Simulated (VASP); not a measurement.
# YCo5: how cutoff and mesh change the moments, part 2 of 2

How far do the magnetic moments of YCo5 depend on cutoff and mesh? The starting structure is a measured crystal structure from the Crystallography Open Database. The reference starts from ferromagnetic moments.

VASP 6.6.1.

Results so far: reference 1.53 μB on Co; a 4×4×4 mesh 1.54 μB on Co.

## (4) Run with a 10×10×10 mesh (continued)

Level of this step: PBEsol, spin-polarised from a ferromagnetic start; plane waves and PAW (Y_sv, Co) (VASP).

From OUTCAR (step 4):

```text
  Total       -5.1382721     -5.1382721     -5.7286490      0.0000000      0.0000000     -0.0000000
  in kB      -97.8915479    -97.8915479   -109.1390853      0.0000000      0.0000000     -0.0000000
  external PRESSURE =    -101.6407270 kB  Pullay stress =       0.0000000 kB

 POSITION                                       TOTAL-FORCE (eV/Angst)
 -----------------------------------------------------------------------------------
      0.00000      0.00000      0.00000         0.000000      0.000000     -0.000000
     -1.23550      2.13995      1.98800         0.000000      0.000000     -0.000000
      1.23550      2.13995      1.98800         0.000000      0.000000     -0.000000
      2.47100      0.00000      1.98800         0.000000      0.000000     -0.000000
      2.47100      1.42663      0.00000         0.000000      0.000000     -0.000000
     -0.00000      2.85327      0.00000        -0.000000      0.000000      0.000000
 -----------------------------------------------------------------------------------
    total drift:                               -0.000000      0.000000     -0.000000

  FREE ENERGIE OF THE ION-ELECTRON SYSTEM (eV)
  ---------------------------------------------------
  free  energy   TOTEN  =       -45.8937701935 eV

  energy  without entropy=      -45.8883812677  energy(sigma->0) =      -45.89197388

 magnetization (x)
# of ion       s       p       d       f       tot
--------------------------------------------------
    1       -0.015  -0.079  -0.222  -0.002  -0.317
    2       -0.005  -0.035   1.580   0.000   1.540
    3       -0.005  -0.035   1.580   0.000   1.540
    4       -0.005  -0.035   1.580   0.000   1.540
    5        0.002  -0.039   1.547   0.000   1.510
    6        0.002  -0.039   1.547   0.000   1.510
--------------------------------------------------
tot         -0.026  -0.261   7.611  -0.002   7.321

[... 1 part as in an earlier step ...]

[... 2 further parts left out ...]
[key lines of the parts left out:]
E-fermi :   7.5647
```

A 10×10×10 mesh: the moments inside the Co spheres have a mean size of 1.53 μB, and the cell carries 7.11 μB, with no gap.

## (5) Run with a cutoff of 550 eV

Against step 2 the input has ENCUT = 550.

The input, INCAR:

```
SYSTEM = YCo5
PREC = Accurate
ENCUT = 550
EDIFF = 1E-07
NELM = 200
ISMEAR = 1
SIGMA = 0.15
LREAL = .FALSE.
ALGO = Normal
GGA = PS
NBANDS = 44
ISPIN = 2
MAGMOM = 0 2.4 2.4 2.4 2.4 2.4
LASPH = .TRUE.
LMAXMIX = 4
LORBIT = 11
LWAVE = .FALSE.
LCHARG = .FALSE.
KPAR = 8
```

The input, POSCAR:

```
YCo5
1.0
    4.9420000000      0.0000000000      0.0000000000
   -2.4710000000      4.2798975455      0.0000000000
    0.0000000000      0.0000000000      3.9760000000
Y Co
1 5
Direct
    0.0000000000      0.0000000000      0.0000000000
    0.0000000000      0.5000000000      0.5000000000
    0.5000000000      0.5000000000      0.5000000000
    0.5000000000      0.0000000000      0.5000000000
    0.6666666667      0.3333333333      0.0000000000
    0.3333333333      0.6666666667      0.0000000000
```

The input, KPOINTS:

```
Automatic mesh
0
Gamma
8 8 8
0 0 0
```

The projector-augmented-wave data sets are Y_sv and Co (PBE family, release 64).

Launch:

```bash
$ mpirun -np 8 vasp_std
```

Output:

```text
[... set-up lines as in an earlier step ...]
 entering main loop
       N       E                     dE             d eps       ncg     rms          rms(c)
DAV:   1     0.442435875102E+03    0.44244E+03   -0.25417E+04  8800   0.166E+03
DAV:   2    -0.144339302169E+02   -0.45687E+03   -0.43040E+03  8804   0.366E+02
DAV:   3    -0.512121783062E+02   -0.36778E+02   -0.33002E+02  9748   0.124E+02
DAV:   4    -0.528968462486E+02   -0.16847E+01   -0.16627E+01 13348   0.220E+01
[...]
DAV:  18    -0.458780451480E+02    0.19105E-04   -0.36038E-05 12452   0.103E-01    0.226E-02
DAV:  19    -0.458780467762E+02   -0.16283E-05   -0.73553E-06 12188   0.363E-02    0.101E-02
DAV:  20    -0.458780467484E+02    0.27836E-07   -0.62268E-07 10852   0.784E-03
   1 F= -.45878047E+02 E0= -.45874965E+02  d E =-.924433E-02  mag=     7.1327
```

Elapsed: 50 s, on 8 MPI ranks of Intel Xeon 6975P-C (Granite Rapids), shared host; peak memory 3.7 GiB; 6.6 min of CPU time.

From OUTCAR (step 5):

```text
  Total       -4.9279499     -4.9279499     -5.6067755      0.0000000      0.0000000      0.0000000
  in kB      -93.8846037    -93.8846037   -106.8172166      0.0000000      0.0000000      0.0000000
  external PRESSURE =     -98.1954747 kB  Pullay stress =       0.0000000 kB

 POSITION                                       TOTAL-FORCE (eV/Angst)
 -----------------------------------------------------------------------------------
      0.00000      0.00000      0.00000        -0.000000      0.000000      0.000000
     -1.23550      2.13995      1.98800         0.000000      0.000000      0.000000
      1.23550      2.13995      1.98800        -0.000000      0.000000      0.000000
      2.47100      0.00000      1.98800        -0.000000      0.000000      0.000000
      2.47100      1.42663      0.00000        -0.000000     -0.000000      0.000000
     -0.00000      2.85327      0.00000        -0.000000      0.000000      0.000000
 -----------------------------------------------------------------------------------
    total drift:                               -0.000000     -0.000000     -0.000000

  FREE ENERGIE OF THE ION-ELECTRON SYSTEM (eV)
  ---------------------------------------------------
  free  energy   TOTEN  =       -45.8780467484 eV

  energy  without entropy=      -45.8688024197  energy(sigma->0) =      -45.87496531

 magnetization (x)
# of ion       s       p       d       f       tot
--------------------------------------------------
    1       -0.015  -0.079  -0.216  -0.002  -0.312
    2       -0.005  -0.034   1.582   0.000   1.543
    3       -0.005  -0.034   1.582   0.000   1.543
    4       -0.005  -0.034   1.582   0.000   1.543
    5        0.003  -0.039   1.547   0.000   1.511
    6        0.003  -0.039   1.547   0.000   1.511
--------------------------------------------------
tot         -0.025  -0.258   7.623  -0.002   7.338

[... 1 part as in an earlier step ...]

[... 2 further parts left out ...]
[key lines of the parts left out:]
E-fermi :   7.5609
```

A cutoff of 550 eV: the moments inside the Co spheres have a mean size of 1.53 μB, and the cell carries 7.13 μB, with no gap.

## (6) The runs compared

| run | mean size of the moment on Y (μB) | mean size of the moment on Co (μB) | cell (μB) | gap on the mesh (eV) | core minutes |
| --- | --- | --- | --- | --- | --- |
| reference | 0.31 | 1.53 | 7.14 | none | 3.73 |
| a 4×4×4 mesh | 0.31 | 1.54 | 7.2 | none | 2.08 |
| a 10×10×10 mesh | 0.32 | 1.53 | 7.11 | none | 5.47 |
| a cutoff of 550 eV | 0.31 | 1.53 | 7.13 | none | 6.67 |

Core minutes are wall time times ranks of the run shown, on a shared host.

## (7) Results

```json
{
 "mean size of the moment on Co, reference": "1.53 μB",
 "mean size of the moment on Co, a 4×4×4 mesh": "1.54 μB",
 "mean size of the moment on Co, a 10×10×10 mesh": "1.53 μB",
 "mean size of the moment on Co, a cutoff of 550 eV": "1.53 μB"
}
```

What this shows: The Co moment is 1.53 μB in the reference and moves most with a 4×4×4 mesh, by +0.011 μB. On finer settings it changes by -0.003 μB with a 10×10×10 mesh and +0.000 μB with a cutoff of 550 eV. The functional and the magnetic order aren't tested here. Further runs on this material are not shown.

[Lines on the potential files, build, host, timing and source positions are cut from VASP's logs without a mark.]

[Logs are printed without paths, hosts, clocks, repeated set-up lines and the standing remarks that a program may print on its own settings, such as how far it seeks lower states.]

[Hosts, paths, dates, database ids (printed as entryN), source tags and the programs' standing remarks are cut or masked in the printed files.]
